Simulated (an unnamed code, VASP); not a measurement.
# Cross-check of TaSe2 between VASP and the unnamed code

Aim: how closely do two programs agree when they are given the same cell, functional and k mesh? The cell is taken from a series of runs on this material, whose earlier steps may have relaxed, scaled, displaced or heated it; both programs get it as it stands.

Method: plane waves, with VASP 6.6.1 beside it; single point at PBEsol, in the unnamed code.

**1. The structure**

It takes space group P-3m1 (No. 164, trigonal). Conventional cell: a = 3.510 Å, b = 3.510 Å, c = 6.600 Å, α = 90.00°, β = 90.00°, γ = 120.00°. Nearest to Ta lie 6 Se at 2.60 Å. Nearest to Se lie 3 Ta at 2.60 Å. Farther neighbours and most contacts between anions are not listed.

Structure file:

```
Ta Se
1.0
     3.50985    0.00000    0.00000
    -1.75492    3.03962    0.00000
     0.00000    0.00000    6.59960
Ta Se
1 2
Direct
  0.00000 0.00000 0.00000
  0.33333 0.66667 0.24661
  0.66667 0.33333 0.75339
```

**2. VASP: single point, PBEsol**

A single point gives forces, pressure and levels at one fixed geometry, so differences don't come from the geometry; what else differs is listed under the comparison.

Lines of VASP's logs that name or quote its potential files are left out.

Contents of INCAR:

```
SYSTEM = TaSe2
PREC = Accurate
ENCUT = 400
EDIFF = 1E-06
NELM = 100
ISMEAR = 0
SIGMA = 0.05
LREAL = .FALSE.
ALGO = Normal
GGA = PS
NBANDS = 17
LASPH = .TRUE.
LORBIT = 11
LWAVE = .FALSE.
LCHARG = .FALSE.
KPAR = 2
ISIF = 2
```

Contents of POSCAR:

```
TaSe2
1.0
    3.5098476785      0.0000000000      0.0000000000
   -1.7549238393      3.0396172530      0.0000000000
    0.0000000000      0.0000000000      6.5995988500
Ta Se
1 2
Direct
    0.0000000000      0.0000000000      0.0000000000
    0.3333333333      0.6666666667      0.2466072700
    0.6666666667      0.3333333333      0.7533927300
```

Contents of KPOINTS:

```
Automatic mesh
0
Gamma
8 8 4
0 0 0
```

The projector-augmented-wave data sets are Ta_pv and Se (PBE family, release 64).

Started as:

```console
$ mpirun -np 2 vasp_std
```

Numbers of over 12 decimals in the logs are rounded to 6 here.

The log of the run:

```text
[banner, memory and clock lines left out]
running    2 mpi-ranks, on    1 nodes
 distrk:  each k-point on    1 cores,    2 groups
 distr:  one band on    1 cores,    1 groups

 POSCAR found type information on POSCAR TaSe
 POSCAR found :  2 types and       3 ions
|                                                                             |
|               ----> ADVICE to this user running VASP <----                  |
|                                                                             |
|     You enforced a specific xc type in the INCAR file but a different       |
|     [... a line on the potential file left out ...]
|     I HOPE YOU KNOW WHAT YOU ARE DOING!                                     |
|                                                                             |

 LDA part: xc-table for (Slater+PW92), standard interpolation
 POSCAR, INCAR and KPOINTS ok, starting setup
 FFT: planning ... GRIDC
 FFT: planning ... GRID_SOFT
 FFT: planning ... GRID
 WAVECAR not read
 entering main loop
       N       E                     dE             d eps       ncg     rms          rms(c)
DAV:   1     0.120138380192E+03    0.12014E+03   -0.98478E+03  1230   0.964E+02
DAV:   2    -0.186986040172E+02   -0.13884E+03   -0.13639E+03  1562   0.251E+02
DAV:   3    -0.237988887324E+02   -0.51003E+01   -0.50490E+01  1511   0.471E+01
DAV:   4    -0.238503317933E+02   -0.51443E-01   -0.51383E-01  1574   0.481E+00
DAV:   5    -0.238508137808E+02   -0.48199E-03   -0.48172E-03  1548   0.460E-01    0.149E+01
DAV:   6    -0.227707933432E+02    0.10800E+01   -0.55531E+00  1358   0.136E+01    0.674E+00
DAV:   7    -0.226461063818E+02    0.12469E+00   -0.85840E-01  1323   0.465E+00    0.349E+00
DAV:   8    -0.226137746366E+02    0.32332E-01   -0.16541E-01  1522   0.258E+00    0.378E-01
DAV:   9    -0.226127970910E+02    0.97755E-03   -0.64341E-03  1449   0.614E-01    0.171E-01
DAV:  10    -0.226128383190E+02   -0.41228E-04   -0.89206E-04  1528   0.190E-01    0.601E-02
DAV:  11    -0.226128551521E+02   -0.16833E-04   -0.89704E-05  1386   0.527E-02    0.303E-02
DAV:  12    -0.226128729500E+02   -0.17798E-04   -0.18307E-05  1430   0.292E-02    0.680E-03
DAV:  13    -0.226128729861E+02   -0.36100E-07   -0.37761E-06  1492   0.133E-02
   1 F= -.22612873E+02 E0= -.22610252E+02  d E =-.524204E-02
```

Parts of OUTCAR (step 2):

```text
ion  position               nearest neighbor table
   1  0.000  0.000  0.000-   2 2.60   3 2.60   3 2.60   2 2.60   3 2.60   2 2.60
   2  0.333  0.667  0.247-   1 2.60   1 2.60   1 2.60
   3  0.667  0.333  0.753-   1 2.60   1 2.60   1 2.60

  LATTYP: Found a hexagonal cell.
 ALAT       =     3.5098476785
 C/A-ratio  =     1.8803091913

 Subroutine GETGRP returns: Found 12 space group operations
 (whereof 12 operations were pure point group operations)

The static configuration has the point symmetry D_3d.

 Found     35 irreducible k-points:

   k-points           NKPTS =     35   k-points in BZ     NKDIM =     35   number of bands    NBANDS=     17

   dimension x,y,z NGX =    24 NGY =   24 NGZ =   48
   dimension x,y,z NGXF=    48 NGYF=   48 NGZF=   96

   ENCUT  =  400.0 eV  29.40 Ry    5.42 a.u.   5.72  5.72 10.76*2*pi/ulx,y,z

   NELECT =      23.0000    total number of electrons

 k-points in reciprocal lattice and weights: Automatic mesh
   0.00000000  0.00000000  0.00000000       0.004
   0.12500000  0.00000000  0.00000000       0.023
   0.25000000  0.00000000  0.00000000       0.023
   0.37500000  0.00000000  0.00000000       0.023
   0.50000000  0.00000000  0.00000000       0.012
   0.12500000  0.12500000  0.00000000       0.023
   0.25000000  0.12500000  0.00000000       0.047
   0.37500000  0.12500000  0.00000000       0.047
   0.25000000  0.25000000  0.00000000       0.023
[...]
0.25000000  0.25000000  0.50000000       0.023
   0.37500000  0.25000000  0.50000000       0.023

 average (electrostatic) potential at core
       1 -39.4768       2 -54.3685       3 -54.3685

 E-fermi :   3.9884

 k-point     1 :       0.0000    0.0000    0.0000
  band No.  band energies     occupation
    ...
      8       0.7284      2.00000
      9       2.6695      2.00000
     10       3.8515      1.99989
     11       3.8515      1.99989
     12       3.8837      1.99696
     13       4.0865      0.00553
     14       4.0865      0.00553
     15       7.8451      0.00000
     16       7.8451      0.00000
     17       8.0768      0.00000

 k-point     2 :       0.1250    0.0000    0.0000
  band No.  band energies     occupation
    ...
      8       0.8197      2.00000
      9       2.1515      2.00000
     10       2.8436      2.00000
     11       2.9827      2.00000
     12       3.8386      1.99998
     13       4.6521      0.00000
     14       4.9267      0.00000
     15       7.3003      0.00000
     16       7.8021      0.00000
     17       9.1401      0.00000

 k-point     3 :       0.2500    0.0000    0.0000
  band No.  band energies     occupation
    ...
      8       0.1429      2.00000
      9       0.9110      2.00000
     10       2.3540      2.00000
     11       2.3795      2.00000
     12       3.4548      2.00000
     13       5.2102      0.00000
     14       5.4835      0.00000
     15       7.6727      0.00000
     16       7.9998      0.00000
     17      10.2755      0.00000

  Total       -1.4640649     -1.4640649     -0.3039928      0.0000000      0.0000000      0.0000000
  in kB      -33.3154889    -33.3154889     -6.9174998      0.0000000      0.0000000      0.0000000
  external PRESSURE =     -24.5161592 kB  Pullay stress =       0.0000000 kB

  energy-cutoff  :      400.00
  volume of cell :       70.41
      direct lattice vectors                 reciprocal lattice vectors
     3.509847678  0.000000000  0.000000000     0.284912649  0.164494395  0.000000000
    -1.754923839  3.039617253  0.000000000     0.000000000  0.328988789  0.000000000
     0.000000000  0.000000000  6.599598850     0.000000000  0.000000000  0.151524361

 POSITION                                       TOTAL-FORCE (eV/Angst)
 -----------------------------------------------------------------------------------
      0.00000      0.00000      0.00000         0.000000      0.000000      0.000000
     -0.00000      2.02641      1.62751        -0.000000      0.000000      0.085634
      1.75492      1.01321      4.97209         0.000000     -0.000000     -0.085634
 -----------------------------------------------------------------------------------
    total drift:                                0.000000      0.000000      0.000000

  FREE ENERGIE OF THE ION-ELECTRON SYSTEM (eV)
  ---------------------------------------------------
  free  energy   TOTEN  =       -22.6128729861 eV

  energy  without entropy=      -22.6076309502  energy(sigma->0) =      -22.61025197

 total charge
# of ion       s       p       d       tot
------------------------------------------
    1        0.297   6.178   2.267   8.741
    2        1.471   2.352   0.054   3.878
    3        1.471   2.352   0.054   3.878
--------------------------------------------------
tot          3.239  10.883   2.375  16.497

[... 3 further parts left out ...]
```

The run ends at a pressure of -2.45 GPa, with forces up to 0.086 eV/Å.

**3. The unnamed code: single point, PBEsol**

The unnamed code runs on its default PAW (the set named soft_2) files.

The same cell, functional, mesh and smearing now go to the unnamed code, which takes its cutoff from its data sets.

Contents of input.yaml:

```yaml
crystal:
  lattice:
    - [3.5098476785, 0.0, 0.0]
    - [-1.7549238393, 3.039617253, 0.0]
    - [0.0, 0.0, 6.59959885]
  atoms:
    - { symbol: Ta, position: [0.0, 0.0, 0.0] }
    - { symbol: Se, position: [0.3333333333, 0.6666666667, 0.24660727] }
    - { symbol: Se, position: [0.6666666667, 0.3333333333, 0.75339273] }
hamiltonian:
  xc: pbesol
  pseudopotentials: { kind: paw }
kpoints:
  mp_grid: { grid: [8, 8, 4] }
scf:
  occupations: { method: gaussian, width: 0.05 }
  n_extra_bands: 4
output:
  forces: true
  stress: true
  eigenvalues: true
```

Started as:

```console
$ dft run input.yaml --threads 2 --pin off --max-ram 4608MiB --backend cpu --events-out ev --progress --plain --runs-dir out
```

The log of the run:

```text
scf.n_extra_bands = 4 over 23 filled bands (N_el = 45.0): the run solves 27 bands
Engine: dft, aarch64-unknown-linux-gnu
Pseudopotentials: kind: paw
Pseudopotential: Ta, paw, valence charge 13, recommended cutoff 420 eV (normal), Ta.paw
Pseudopotential: Se, paw, valence charge 16, recommended cutoff 420 eV (normal), Se.paw
Functional definition: PBEsol
  exchange = pbesol_x
  correlation = pbesol_c
Crystal: 3 atoms, lattice volume = 70.408 Å³
Basis set: ecut = 420 eV, 1349 PW (Γ), exchange–correlation on 48×48×90 points (8 copies of the dense FFT grid, shifted against one another)
Bands: 27, of which v1, the nominal top of the filled ones, is band 23 counted from 1 (22 counted from 0)
Symmetry: 12 space group operations
Space group: P-3m1 (ITA 164), of the structure as read, at distance tolerance 4.1e-5 Å
k-points: 35 of 256
Non-local potential: Ta, projectors of the file, l = 0: 3, l = 1: 2, l = 2: 2, l = 3: 1
Non-local potential: Se, projectors of the file, l = 0: 2, l = 1: 2, l = 2: 3, l = 3: 1
PAW form: soft (Blöchl's): semilocal exchange-correlation on the pseudo side does not see the compensation charge
PAW frozen core: Ta, regenerated for the run's functional, and the local potential with it (the file was generated under x = pbe(κ = 0.804, μ = 0.219515), c = pbe(β = 0.066725))
PAW frozen core: Se, regenerated for the run's functional, and the local potential with it (the file was generated under x = pbe(κ = 0.804, μ = 0.219515), c = pbe(β = 0.066725))
PAW one-centre angular grid: Ta, 590 points (default); XC on 64 Gauss nodes
PAW one-centre angular grid: Se, 590 points (default); XC on 64 Gauss nodes
Initial density: superposition of atomic densities (neutral atoms: chi_scale 0, normalization atom), corrected by the library's trained network
Initial wavefunctions: pseudopotential atomic-orbital guess
Functional: x = pbesol(κ = 0.804, μ = 0.123457), c = pbesol(β = 0.046)
SCF iter   1: F=—  HF=-20657.289837 eV  |F-HF|=—  |Δ(HF+E_count)|=         —  Δρ=3.05e-3  dr2=7.59e-3  ethr=1.77e-3  ⟨swp⟩=5.7  Hψ=3904  notcnv=0
preconditioner: auto → LDOS  [metal: Δε(μ)=0.033 eV  Ē_g=8.200 eV  σ=0.050 eV  W_gap=0.36  n_scr=22 (ndim 8)  ℏωp=18.2 eV  f_vac=0.097  D(μ)=4.23/eV (n_scr^D=36)  β→1.0]
SCF iter   2: F=—  HF=-20657.289361 eV  |F-HF|=—  |Δ(HF+E_count)|=   4.76e-4  Δρ=9.97e-4  dr2=7.98e-4  ethr=1.69e-5  ⟨swp⟩=2.0  Hψ=2115  notcnv=0  defer=5
SCF iter   3: F=—  HF=-20657.289000 eV  |F-HF|=—  |Δ(HF+E_count)|=   3.61e-4  Δρ=6.16e-4  dr2=6.46e-4  ethr=1.77e-6  ⟨swp⟩=2.0  Hψ=1694  notcnv=0  defer=5
SCF iter   4: F=—  HF=-20657.288846 eV  |F-HF|=—  |Δ(HF+E_count)|=   1.54e-4  Δρ=3.46e-4  dr2=1.41e-4  ethr=1.44e-6  ⟨swp⟩=2.3  Hψ=1705  notcnv=0  defer=5
SCF iter   5: F=—  HF=-20657.288819 eV  |F-HF|=—  |Δ(HF+E_count)|=   2.65e-5  Δρ=1.15e-4  dr2=1.89e-5  ethr=3.13e-7  ⟨swp⟩=2.6  Hψ=1522  notcnv=0  defer=5
SCF iter   6: F=—  HF=-20657.288818 eV  |F-HF|=—  |Δ(HF+E_count)|=   1.42e-6  Δρ=2.68e-5  dr2=1.35e-6  ethr=4.20e-8  ⟨swp⟩=2.3  Hψ=1193  notcnv=0  defer=5
SCF iter   7: F=-20657.288818 eV  HF=-20657.288818 eV  |F-HF|=1.69e-8  |Δ(HF+E_count)|=   1.48e-7  Δρ=7.49e-6  dr2=2.54e-8  ethr=2.22e-10  ⟨swp⟩=4.3  Hψ=3906  notcnv=0
SCF 1 converged in 7 iterations: F = -20657.288818 eV  dr2 = 2.54e-8
  greatest PAW one-centre occupation: 1.000 electrons in one spin orbital (limit 2), on the Se atom at site 2 (counted from 0), in its partial waves of l = 2
SCF converged after 7 iterations
Free energy (F): -20657.288818 eV
Harris-Foulkes:  -20657.288818 eV  (|F-HF|=1.69e-8)
Internal energy: -20657.283600 eV  (E = F + TS)
E sigma→0 (E₀):  -20657.286209 eV
Entropy (-TS):   -0.005217 eV (-1.739 meV/atom)
Fermi energy:    10.608261 eV
--- Per-component energies (eV) ---
  E_band       = -926.258580
  E_kinetic    = 602.219833
  E_local      = -6005.650857  (includes V_loc(G=0)·N_el)
  E_nonlocal   = -1168.541882
  E_hartree    = 2862.491053
  E_xc         = -423.544968
  E_vxc        = -399.846123  (∫ρ·V_xc dr)
  E_paw        = -12007.999327  (= ΣΔE_a)
  E_vpaw       = 320.585845  (= ΣTr[D̂ρ^β])
  E_aug_tail   = -0.001011  (compensation charges beyond the density's cutoff)
  E_ewald      = -4518.486989
  E_core_change = 2.230547  (= ΣΔE_core)
  E_smearing   = -0.005217  (= −TS)
  E_closure    = 0.000000  (closes the sum)
  Σ components = -20657.288818   (vs F -20657.288818, Δ=0.00e0)
--- Forces (eV/Å), atoms counted from 1 ---
  atom   1  Ta     0.00000000    -0.00000000     0.00000000
  atom   2  Se     0.00000000     0.00000000     0.04697730
  atom   3  Se     0.00000000    -0.00000000    -0.04697730
  max |Σ_I F_I| component: 6.94e-18 eV/Å
--- Stress (GPa, compression-positive) ---
       -3.517685      -0.000000       0.000000
        0.000000      -3.517685       0.000000
        0.000000       0.000000      -0.927058
  P = ⅓ Tr σ = -2.6541 GPa (-26.541 kbar)
--- Band table (eV; the first three rows and the last of 35) ---
  k-point 0: bands = [... 19 lower, 9.2816, 10.4620, 10.4620, 10.5044, 10.7118, 10.7118, 14.4615, 14.4615]
  k-point 1: bands = [... 19 lower, 8.2531, 10.4154, 10.4154, 10.7068, 10.7068, 11.0299, 14.5730, 14.5730]
  k-point 2: bands = [... 19 lower, 7.3852, 10.3701, 10.3701, 10.7018, 10.7018, 11.2606, 14.6875, 14.6875]
  k-point 34: bands = [... 19 lower, 7.0131, 7.2194, 7.7031, 11.1245, 12.1450, 12.2576, 14.4141, 15.5596]
```

Run time: 3.4 s. Hardware: 2 threads of Arm Neoverse N1, shared host; peak memory 0.36 GiB.

The run ends at a pressure of -2.65 GPa, with forces up to 0.047 eV/Å.

**4. Side by side**

Known differences besides the potentials themselves: the data sets hold 45 valence electrons in the unnamed code (default PAW (the set named soft_2) files) and 23 in VASP; the cutoff is 420 eV in the unnamed code and 400 eV in VASP; the unnamed code makes its cores anew for this functional, VASP keeps those of its PBE data sets. Total energies have different zeros and are not compared.

Both answers:

| quantity | unnamed code | VASP | difference |
| --- | --- | --- | --- |
| pressure (GPa) | -2.65 | -2.45 | -0.20 |

Forces (eV/Å; atoms numbered as in POSCAR):

| atom | unnamed code x, y, z | VASP x, y, z |
| --- | --- | --- |
| Ta1 | 0.000, 0.000, 0.000 | 0.000, 0.000, 0.000 |
| Se2 | 0.000, 0.000, 0.047 | 0.000, 0.000, 0.086 |
| Se3 | 0.000, 0.000, -0.047 | 0.000, 0.000, -0.086 |

The forces differ by 18 meV/Å r.m.s., which is 45.1 % of the r.m.s. force of 0.04 eV/Å (both taken over all components).

**5. What the set-up changes**

Further runs change the set-up of one program: the unnamed code's method, potentials or start, or VASP's data sets, cutoff or form of LDA. The table gives the unnamed code less VASP for each quantity, since a change that brings one quantity closer may part another.

| run | r.m.s. force difference (meV/Å) | pressure (GPa) |
| --- | --- | --- |
| as above | 18 | -0.20 |
| VASP with the data sets Ta_sv_GW and Se_GW and a cutoff of 520 eV | 10 | 0.045 |

**6. Outcome**

| Quantity | Value |
| --- | --- |
| r.m.s. force difference (single point, PBEsol) | 18 meV/Å |

**Reading.** The r.m.s. force difference is 18 meV/Å (single point, PBEsol), beyond the 12 meV/Å picked in this series as the mark of a large difference. Single point, PBEsol, VASP with the data sets Ta_sv_GW and Se_GW and a cutoff of 520 eV: r.m.s. force difference goes from 18 to 10 meV/Å; the difference in pressure goes from -0.20 to 0.045 GPa. How closely two codes agree says nothing of how well the functional describes the real material.

[Lines on the potential files, build, host, timing and source positions are cut from VASP's logs without a mark.]

[Logs are printed without paths, hosts, clocks, repeated set-up lines and the standing remarks that a program may print on its own settings, such as how far it seeks lower states.]

[Hosts, paths, dates, database ids (printed as entryN), source tags and the programs' standing remarks are cut or masked in the printed files.]
